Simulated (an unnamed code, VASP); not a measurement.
# SiC (Moissanite 3C) in two plane-wave programs

Aim: how closely do two programs agree when they are given the same cell, functional and k mesh? The cell is taken from a series of runs on this material, whose earlier steps may have relaxed, scaled, displaced or heated it; both programs get it as it stands.

Program: the unnamed code. Level of theory: plane waves, with VASP 6.6.1 beside it; HSE06. Results are calculated unless marked as measured.

### Step 1. The structure

It takes space group F-43m (No. 216, cubic). Conventional cell: a = 4.358 Å, b = 4.358 Å, c = 4.358 Å, α = 90.00°, β = 90.00°, γ = 90.00°. Nearest to Si lie 4 C at 1.89 Å. Nearest to C lie 4 Si at 1.89 Å. Farther neighbours are not listed.

Structure file:

```cif
data_structure
_symmetry_space_group_name_H-M 'F-43m'
_symmetry_Int_Tables_number 216
_cell_length_a 4.3580
_cell_length_b 4.3580
_cell_length_c 4.3580
_cell_angle_alpha 90.000
_cell_angle_beta 90.000
_cell_angle_gamma 90.000
_cell_volume 82.77
loop_
_atom_site_label
_atom_site_type_symbol
_atom_site_symmetry_multiplicity
_atom_site_Wyckoff_symbol
_atom_site_fract_x
_atom_site_fract_y
_atom_site_fract_z
_atom_site_occupancy
Si1 Si 4 a 0.00000 0.00000 0.00000 1
C1 C 4 c 0.25000 0.25000 0.25000 1
```

### Step 2. The unnamed code: single point, HSE06

Unnamed-code runs on PAW files that the input asks for by source.

A single point takes one fixed geometry, so differences don't come from the geometry; what else differs is listed under the comparison.

The input, input.yaml:

```yaml
crystal:
  lattice:
    - [0.0, 2.179, 2.179]
    - [2.179, 0.0, 2.179]
    - [2.179, 2.179, 0.0]
  atoms:
    - { symbol: Si, position: [0.0, 0.0, 0.0] }
    - { symbol: C, position: [0.75, 0.75, 0.75] }
kpoints:
  mp_grid: { grid: [6, 6, 6] }
scf:
  occupations: { method: fermi_dirac, width: 0.02 }
  n_extra_bands: 8
hamiltonian:
  xc: hse06
  pseudopotentials: { kind: paw, source: dft }
output:
  forces: true
  core_levels:
    shells: { C: ["1s"], Si: ["2p"] }
    counted_from: conduction_bottom
    add_spin: false
```

Run with:

```
dft run input.yaml --threads 4 --pin off --max-ram 8192MiB --backend cpu --events-out ev --progress --plain --runs-dir out
```

Numbers of over 12 decimals in the logs are rounded to 6 here.

What it wrote:

```text
scf.n_extra_bands = 8 over 4 filled bands (N_el = 8.0): the run solves 12 bands
Engine: dft, aarch64-unknown-linux-gnu
Pseudopotentials: kind: paw
Pseudopotential: Si, paw, valence charge 4, recommended cutoff 460 eV (normal), Si.paw
Pseudopotential: C, paw, valence charge 4, recommended cutoff 820 eV (normal), C.paw
Functional definition: HSE06
  parameter a = 0.25
  parameter omega = 0.11/bohr
  exchange = pbe_x - a*pbe_x_sr(omega) + a*exact_x_sr(omega)
  correlation = pbe_c
Crystal: 2 atoms, lattice volume = 20.692 Å³
Basis set: ecut = 820 eV, 1067 PW (Γ), exchange–correlation on 60×60×60 points (8 copies of the dense FFT grid, shifted against one another)
Bands: 12, of which v1, the nominal top of the filled ones, is band 4 counted from 1 (3 counted from 0)
Symmetry: 24 space group operations
Space group: F-43m (ITA 216), of the structure as read, at distance tolerance 2.7e-5 Å
k-points: 16 of 216 (time reversal used)
Non-local potential: Si, projectors of the file, l = 0: 2, l = 1: 3, l = 2: 1
Non-local potential: C, projectors of the file, l = 0: 2, l = 1: 2
PAW form: soft (Blöchl's): semilocal exchange-correlation on the pseudo side does not see the compensation charge
PAW frozen core: Si, regenerated for the run's functional, and the local potential with it (the file was generated under x = pbe(κ = 0.804, μ = 0.219515), c = pbe(β = 0.066725))
PAW frozen core: C, regenerated for the run's functional, and the local potential with it (the file was generated under x = pbe(κ = 0.804, μ = 0.219515), c = pbe(β = 0.066725))
PAW one-centre angular grid: Si, 110 points (default); XC on 64 Gauss nodes
PAW one-centre angular grid: C, 110 points (default); XC on 64 Gauss nodes
Initial density: superposition of atomic densities (chi_scale 0.1, normalization cell, long waves kept (reshape's long-wave potential 0.00 eV rms))
Initial wavefunctions: pseudopotential atomic-orbital guess
Functional: x = pbe(κ = 0.804, μ = 0.219515), c = pbe(β = 0.066725), warm-up for x = pbe(κ = 0.804, μ = 0.219515) + 0.25 (exact − pbe) at short range (hse, ω = 0.207870 Å⁻¹), c = pbe(β = 0.066725); HSE06 as pw.x's `hse` composes it (authors' and Libxc's form: `xc: wpbeh`)
SCF iter   1: F=—  HF=-888.594999 eV  |F-HF|=—  |Δ(HF+E_count)|=         —  Δρ=1.40e-1  dr2=4.94e0  ethr=1.00e-1  ⟨swp⟩=5.1  Hψ=738  notcnv=0
preconditioner: auto → none  [insulator: Δε(μ)=3.287 eV  Ē_g=19.577 eV  σ=0.020 eV  W_gap=1.00  n_scr=0 (ndim 8)  ℏωp=23.1 eV  f_vac=0.000  D(μ)=0.00/eV (n_scr^D=0)]
iter 2 solved again at ethr=3.77e-3 eV; its pass at ethr=6.18e-2 eV (dr2=3.01e-1 eV) is discarded
SCF iter   2: F=—  HF=-887.140496 eV  |F-HF|=—  |Δ(HF+E_count)|=    1.45e0  Δρ=4.90e-2  dr2=3.09e-1  ethr=3.77e-3  ⟨swp⟩=2.7  Hψ=835  notcnv=0  defer=1
SCF iter   3: F=—  HF=-887.062671 eV  |F-HF|=—  |Δ(HF+E_count)|=   7.78e-2  Δρ=2.00e-2  dr2=4.17e-2  ethr=3.77e-3  ⟨swp⟩=2.1  Hψ=385  notcnv=0  defer=1
SCF iter   4: F=—  HF=-887.061875 eV  |F-HF|=—  |Δ(HF+E_count)|=   7.96e-4  Δρ=1.54e-3  dr2=4.41e-4  ethr=5.21e-4  ⟨swp⟩=2.8  Hψ=405  notcnv=0  defer=1
SCF iter   5: F=-887.061872 eV  HF=-887.061882 eV  |F-HF|=9.73e-6  |Δ(HF+E_count)|=   6.79e-6  Δρ=3.83e-4  dr2=1.76e-5  ethr=5.52e-6  ⟨swp⟩=4.2  Hψ=487  notcnv=0  defer=3
SCF 1 stopped early in 5 iterations: F = -887.061872 eV  dr2 = 1.76e-5
  greatest PAW one-centre occupation: 0.483 electrons in one spin orbital (limit 2), on the Si atom at site 0 (counted from 0), in its partial waves of l = 0
Initial density: handed on by an earlier stage of this run
Initial wavefunctions: those handed on with the density
Functional: x = pbe(κ = 0.804, μ = 0.219515) + 0.25 (exact − pbe) at short range (hse, ω = 0.207870 Å⁻¹), c = pbe(β = 0.066725); HSE06 as pw.x's `hse` composes it (authors' and Libxc's form: `xc: wpbeh`)
Exchange kernel: α = 0.2500, screened, ω = 0.2079 Å⁻¹, Wigner–Seitz truncation, v(0) = 1040.6778 eV·Å³, q-mesh 6×6×6, nearest image of the exchange supercell L = 18.49 Å, pair-density grid 18×18×18, without the augmentation charges, whose exchange is taken in its separable form by FFT convolution over the k-point mesh (sized by the pseudopotential files, 24×24×24 at the most), smooth part of the exact exchange by density-matrix convolution
Frozen-core exchange: fock
SCF iter   1: F=—  HF=-887.688922 eV  |F-HF|=—  |Δ(HF+E_count)|=         —  Δρ=5.13e-3  dr2=3.46e-3  ethr=2.20e-6  ⟨swp⟩=6.9  Hψ=993  notcnv=0
preconditioner: auto → none  [insulator: Δε(μ)=2.197 eV  Ē_g=20.953 eV  σ=0.020 eV  W_gap=1.00  n_scr=0 (ndim 8)  ℏωp=23.1 eV  f_vac=0.001  D(μ)=0.00/eV (n_scr^D=0)]
SCF iter   2: F=—  HF=-887.687476 eV  |F-HF|=—  |Δ(HF+E_count)|=   1.45e-3  Δρ=2.07e-3  dr2=6.94e-4  ethr=2.20e-6  ⟨swp⟩=3.1  Hψ=519  notcnv=0
SCF iter   3: F=—  HF=-887.689294 eV  |F-HF|=—  |Δ(HF+E_count)|=   1.82e-3  Δρ=5.67e-4  dr2=3.19e-5  ethr=2.20e-6  ⟨swp⟩=3.5  Hψ=395  notcnv=0
SCF iter   4: F=—  HF=-887.689279 eV  |F-HF|=—  |Δ(HF+E_count)|=   1.45e-5  Δρ=1.45e-4  dr2=9.40e-6  ethr=3.31e-7  ⟨swp⟩=2.0  Hψ=263  notcnv=0
SCF iter   5: F=—  HF=-887.689318 eV  |F-HF|=—  |Δ(HF+E_count)|=   3.91e-5  Δρ=1.78e-4  dr2=8.60e-6  ethr=1.90e-8  ⟨swp⟩=3.4  Hψ=401  notcnv=0
SCF iter   6: F=-887.689315 eV  HF=-887.689315 eV  |F-HF|=3.44e-8  |Δ(HF+E_count)|=   2.94e-6  Δρ=1.35e-5  dr2=6.55e-7  ethr=1.90e-8  ⟨swp⟩=3.0  Hψ=311  notcnv=0
SCF 2 stopped early in 6 iterations: F = -887.689315 eV  dr2 = 6.55e-7
  greatest PAW one-centre occupation: 0.500 electrons in one spin orbital (limit 2), on the Si atom at site 0 (counted from 0), in its partial waves of l = 0
hybrid outer 1: dexx = +2.261e-3 eV, tail = 6.53e-7 eV
Exchange kernel: α = 0.2500, screened, ω = 0.2079 Å⁻¹, Wigner–Seitz truncation, v(0) = 1040.6778 eV·Å³, q-mesh 6×6×6, nearest image of the exchange supercell L = 18.49 Å, pair-density grid 18×18×18, without the augmentation charges, whose exchange is taken in its separable form by FFT convolution over the k-point mesh (sized by the pseudopotential files, 24×24×24 at the most), smooth part of the exact exchange by density-matrix convolution
Frozen-core exchange: fock
SCF iter   1: F=—  HF=-887.689313 eV  |F-HF|=—  |Δ(HF+E_count)|=         —  Δρ=1.62e-5  dr2=5.04e-8  ethr=4.08e-8  ⟨swp⟩=5.6  Hψ=602  notcnv=0
preconditioner: auto → none  [insulator: Δε(μ)=2.228 eV  Ē_g=20.955 eV  σ=0.020 eV  W_gap=1.00  n_scr=0 (ndim 8)  ℏωp=23.1 eV  f_vac=0.001  D(μ)=0.00/eV (n_scr^D=0)]
SCF iter   2: F=-887.689313 eV  HF=-887.689313 eV  |F-HF|=3.44e-10  |Δ(HF+E_count)|=   1.20e-8  Δρ=3.26e-6  dr2=7.09e-10  ethr=6.19e-10  ⟨swp⟩=2.9  Hψ=294  notcnv=0
SCF 3 converged in 2 iterations: F = -887.689313 eV  dr2 = 7.09e-10
  Residual-converged pass: ⟨swp⟩=3.0  Hψ=300  notcnv=0  max |occ|·‖R‖ = 6.0e-6 eV (tolerance 6.7e-6 eV)  dr2=7.02e-10  dr2_onsite=5.21e-11  max |Δocc| = 0.0e0
hybrid outer 2: dexx = +3.099e-9 eV, tail = 1.55e-9 eV, Δε = 2.42e-4 eV (about 1.48e-5 eV left of the loop's levels)
── core hole 1/2: 2p of Si 0 ──
── 2p of Si 0: 101.993 eV over the cell without the hole, in 14 iterations ──
── core hole 2/2: 1s of C 1 ──
── 1s of C 1: 284.569 eV over the cell without the hole, in 15 iterations ──
hybrid SCF converged: 2 outer / 8 inner (+5 warm-up), last move |dexx| = 3.10e-9 eV, tail = 1.55e-9 eV
Stability not checked: this state was not tested for a lower state beside it, because the functional holds exact exchange (a hybrid, or Hartree-Fock), whose exchange loop this test does not read (fock_operator; see scf.lower_state_search)
Free energy (F): -887.689313 eV
Frozen-core exchange: fock
Harris-Foulkes:  -887.689313 eV  (|F-HF|=3.44e-10)
Internal energy: -887.689313 eV  (E = F + TS)
E sigma→0 (E₀):  -887.689313 eV
Fermi energy:    10.021780 eV
--- Per-component energies (eV) ---
  E_band       = 19.329859
  E_kinetic    = 149.439769
  E_local      = -109.283684  (includes V_loc(G=0)·N_el)
  E_nonlocal   = 42.568798
  E_hartree    = 31.851374
  E_xc         = -91.479668
  E_vxc        = -88.614765  (∫ρ·V_xc dr)
  E_exx        = -15.222809  (= α·E_x^exact, valence–valence)
  E_paw        = -610.702684  (= ΣΔE_a)
  E_vpaw       = -8.037327  (= ΣTr[D̂ρ^β])
  E_aug_tail   = -0.000005  (compensation charges beyond the density's cutoff)
  E_ewald      = -284.783780
  E_core_change = -0.076623  (= ΣΔE_core)
  E_smearing   = -0.000000  (= −TS)
  E_closure    = 0.000000  (closes the sum)
  Σ components = -887.689313   (vs F -887.689313, Δ=0.00e0)
--- Forces (eV/Å), atoms counted from 1 ---
  atom   1  Si    -0.00000000     0.00000000     0.00000000
  atom   2  C      0.00000000    -0.00000000     0.00000000
  max |Σ_I F_I| component: 2.59e-16 eV/Å
--- Band table (eV; the first three rows and the last of 16) ---
  k-point 0: bands = ["-8.0801", "8.9080", "8.9080", "8.9080", "16.4172", "17.4889", "17.4889", "17.4889", "24.9848", "24.9848"]
  k-point 1: bands = ["-7.4946", "6.3226", "8.5478", "8.5478", "16.4887", "18.0579", "18.0579", "18.6757", "23.3391", "23.3391"]
  k-point 2: bands = ["-5.8396", "2.1242", "7.9787", "7.9787", "15.7943", "17.8413", "17.8413", "20.3527", "24.7769", "24.7769"]
  k-point 15: bands = ["-2.4971", "0.9301", "3.9832", "4.1686", "13.9304", "17.2287", "21.3186", "22.7553", "25.0047", "28.4484"]
  guard bands above this table: 2 of the run's 12 bands. The solve was not asked for them (output.publish_guard_bands: true or output.eigenvalues: true publishes all)
--- Core levels from the conduction bottom, as differences alone (as output.core_levels.counted_from types it; a hole's nearest image at 3.1 Å) ---
  the holes have no spin, as output.core_levels.add_spin types it
  atom         alike  shell      binding/eV   shift/eV difference/eV images/eV   SCF
  Si 0             1     2p               –     +0.000       101.993         –    14
  C 1              1     1s               –     +0.000       284.569         –    15
  the dataset of Si with a 2p hole: scattering error 0.008 eV (0.040 eV in the local channel); free atom: scalar-relativistic, large components
  the two lines of Si's 2p: 2p1/2 +0.408 eV and 2p3/2 -0.204 eV off its levels, 1 : 2 in strength
  the dataset of C with a 1s hole: scattering error 0.002 eV (0.002 eV in the local channel); free atom: scalar-relativistic, large components
  Si 0 2p: filled_band_counts_differ_across_k_points
  C 1 1s: filled_band_counts_differ_across_k_points
```

The job ended after 12 s (4 threads of Arm Neoverse V2, shared host; peak memory 1 GiB).

### Step 3. VASP: single point, HSE06

The same cell, functional, mesh and smearing now go to VASP, with its own data sets.

Lines of VASP's logs that name or quote its potential files are left out.

The run reads the wave functions of an earlier VASP run, which isn't shown here.

The input, INCAR:

```
SYSTEM = SiC
PREC = Accurate
ENCUT = 520
EDIFF = 1E-06
NELM = 100
ISMEAR = -1
SIGMA = 0.02
LREAL = .FALSE.
ALGO = Normal
LHFCALC = .TRUE.
AEXX = 0.25
GGA = PE
HFSCREEN = 0.208
LASPH = .TRUE.
NBANDS = 10
PRECFOCK = Fast
LORBIT = 11
LWAVE = .FALSE.
LCHARG = .FALSE.
KPAR = 4
ISIF = 2
```

The input, POSCAR:

```
SiC
1.0
    0.0000000000      2.1790000000      2.1790000000
    2.1790000000      0.0000000000      2.1790000000
    2.1790000000      2.1790000000      0.0000000000
Si C
1 1
Direct
    0.0000000000      0.0000000000      0.0000000000
    0.7500000000      0.7500000000      0.7500000000
```

The input, KPOINTS:

```
Automatic mesh
0
Gamma
6 6 6
0 0 0
```

PAW data sets: Si and C (PBE family, release 64).

Run with:

```
mpirun -np 4 vasp_std
```

What it wrote:

```text
[banner, memory and clock lines left out]
running    4 mpi-ranks, on    1 nodes
 distrk:  each k-point on    1 cores,    4 groups
 distr:  one band on    1 cores,    1 groups

 POSCAR found type information on POSCAR SiC
 POSCAR found :  2 types and       2 ions
 LDA part: xc-table for (Slater+PW92), standard interpolation
 found WAVECAR, reading the header
 POSCAR, INCAR and KPOINTS ok, starting setup
 FFT: planning ... GRIDC
 FFT: planning ... GRID_SOFT
 FFT: planning ... GRID
 reading WAVECAR
 the WAVECAR file was read successfully
 initial charge from wavefunction
 entering main loop
       N       E                     dE             d eps       ncg     rms          rms(c)
DAV:   1    -0.174141966893E+02   -0.17414E+02   -0.34967E-01   322   0.400E+00    0.289E+00
DAV:   2    -0.174155030910E+02   -0.13064E-02   -0.36355E-03   360   0.493E-01    0.183E+00
DAV:   3    -0.174149618685E+02    0.54122E-03   -0.24901E-04   372   0.112E-01    0.107E+00
DAV:   4    -0.174147822202E+02    0.17965E-03   -0.82096E-05   328   0.597E-02    0.612E-01
DAV:   5    -0.174147238109E+02    0.58409E-04   -0.24849E-05   326   0.352E-02    0.348E-01
DAV:   6    -0.174147049729E+02    0.18838E-04   -0.73712E-06   324   0.207E-02    0.198E-01
DAV:   7    -0.174146986761E+02    0.62968E-05   -0.22751E-06   312   0.117E-02    0.113E-01
DAV:   8    -0.174146967005E+02    0.19756E-05   -0.67586E-07   160   0.651E-03    0.649E-02
DAV:   9    -0.174146961709E+02    0.52963E-06   -0.27033E-07   160   0.445E-03
   1 F= -.17414696E+02 E0= -.17414696E+02  d E =-.316658E-10
```

Parts of OUTCAR (step 3):

```text
ion  position               nearest neighbor table
   1  0.000  0.000  0.000-   2 1.89   2 1.89   2 1.89   2 1.89
   2  0.750  0.750  0.750-   1 1.89   1 1.89   1 1.89   1 1.89

  LATTYP: Found a face centered cubic cell.
 ALAT       =     4.3580000000

 Subroutine GETGRP returns: Found 24 space group operations
 (whereof 24 operations were pure point group operations)

The static configuration has the point symmetry T_d .

 Found     16 irreducible k-points:

   k-points           NKPTS =     16   k-points in BZ     NKDIM =    216   number of bands    NBANDS=     10

   dimension x,y,z NGX =    24 NGY =   24 NGZ =   24
   dimension x,y,z NGXF=    48 NGYF=   48 NGZF=   48

   ENCUT  =  520.0 eV  38.22 Ry    6.18 a.u.   5.73  5.73  5.73*2*pi/ulx,y,z

   NELECT =       8.0000    total number of electrons

 k-points in reciprocal lattice and weights: Automatic mesh
   0.00000000  0.00000000  0.00000000       0.005
   0.16666667  0.00000000  0.00000000       0.037
   0.33333333  0.00000000  0.00000000       0.037
   0.50000000  0.00000000  0.00000000       0.019
   0.16666667  0.16666667  0.00000000       0.028
   0.33333333  0.16666667  0.00000000       0.111
   0.50000000  0.16666667  0.00000000       0.111
  -0.33333333  0.16666667  0.00000000       0.111
  -0.16666667  0.16666667  0.00000000       0.056
[...]
-0.33333333  0.33333333  0.16666667       0.111
  -0.33333333  0.50000000  0.16666667       0.056

  exchange ACFDT corr.  =         0.00000000  see jH, gK, PRB 81, 115126

 average (electrostatic) potential at core
       1 -76.7143       2 -40.9432

 E-fermi :   7.8890

 k-point     1 :       0.0000    0.0000    0.0000
  band No.  band energies     occupation
      1      -9.4907      2.00000
      2       7.4948      2.00000
      3       7.4948      2.00000
      4       7.4948      2.00000
      5      15.0306      0.00000
      6      16.0786      0.00000
      7      16.0786      0.00000
      8      16.0786      0.00000
      9      23.5726      0.00000
    ...

 k-point     2 :       0.1667    0.0000    0.0000
  band No.  band energies     occupation
      1      -8.9048      2.00000
      2       4.9136      2.00000
      3       7.1361      2.00000
      4       7.1361      2.00000
      5      15.0896      0.00000
      6      16.6464      0.00000
      7      16.6464      0.00000
      8      17.2780      0.00000
      9      21.9265      0.00000
    ...

 k-point     3 :       0.3333    0.0000    0.0000
  band No.  band energies     occupation
      1      -7.2484      2.00000
      2       0.7177      2.00000
      3       6.5691      2.00000
      4       6.5691      2.00000
      5      14.3922      0.00000
      6      16.4278      0.00000
      7      16.4278      0.00000
      8      18.9558      0.00000
      9      23.3676      0.00000
    ...

  Total       -0.2294767     -0.2294767     -0.2294767      0.0000000     -0.0000000     -0.0000000
  in kB      -17.7683693    -17.7683693    -17.7683693      0.0000000     -0.0000000     -0.0000000
  external PRESSURE =     -17.7683693 kB  Pullay stress =       0.0000000 kB

  energy-cutoff  :      520.00
  volume of cell :       20.69
      direct lattice vectors                 reciprocal lattice vectors
     0.000000000  2.179000000  2.179000000    -0.229463056  0.229463056  0.229463056
     2.179000000  0.000000000  2.179000000     0.229463056 -0.229463056  0.229463056
     2.179000000  2.179000000  0.000000000     0.229463056  0.229463056 -0.229463056

 POSITION                                       TOTAL-FORCE (eV/Angst)
 -----------------------------------------------------------------------------------
      0.00000      0.00000      0.00000         0.000000      0.000000      0.000000
      3.26850      3.26850      3.26850        -0.000000     -0.000000     -0.000000
 -----------------------------------------------------------------------------------
    total drift:                               -0.000000      0.000001      0.000000

  FREE ENERGIE OF THE ION-ELECTRON SYSTEM (eV)
  ---------------------------------------------------
  free  energy   TOTEN  =       -17.4146961709 eV

  energy  without entropy=      -17.4146961708  energy(sigma->0) =      -17.41469617

 total charge
# of ion       s       p       d       tot
------------------------------------------
    1        0.717   0.986   0.000   1.703
    2        0.838   1.712   0.000   2.550
--------------------------------------------------
tot          1.555   2.699   0.000   4.254

[... 3 further parts left out ...]
```

The run ends at a pressure of -1.78 GPa.

### Step 4. Differences

Known differences besides the potentials themselves: exact exchange at q = 0 is treated differently, which shows on coarse meshes; VASP keeps PBE cores, the unnamed code makes them for the functional; the cutoff is 820 eV in the unnamed code and 520 eV in VASP; VASP takes a coarser grid for exact exchange (PRECFOCK = Fast). Total energies have different zeros and are not compared.

Compared:

| quantity | unnamed code | VASP | difference |
| --- | --- | --- | --- |
| gap on the k mesh (eV) | 2.228 | 2.232 | -0.004 |

A gap on the mesh is an upper bound, since the band edges may lie between its points.

### Step 5. Summary of results

| Property | Result |
| --- | --- |
| difference in gap on the k mesh (single point, HSE06) | -0.0040 eV |

What this shows: The difference in gap on the k mesh is -0.0040 eV (single point, HSE06), within the 0.08 eV picked in this series as the mark of a large difference. Such differences can come from data sets, numerical settings and the points named under the comparisons, not from the functional's error against experiment.

[Lines on the potential files, build, host, timing and source positions are cut from VASP's logs without a mark.]

[Logs are printed without paths, hosts, clocks, repeated set-up lines and the standing remarks that a program may print on its own settings, such as how far it seeks lower states.]

[Hosts, paths, dates, database ids (printed as entryN), source tags and the programs' standing remarks are cut or masked in the printed files.]

[VASP runs that did not converge can be left out without a line of their own.]
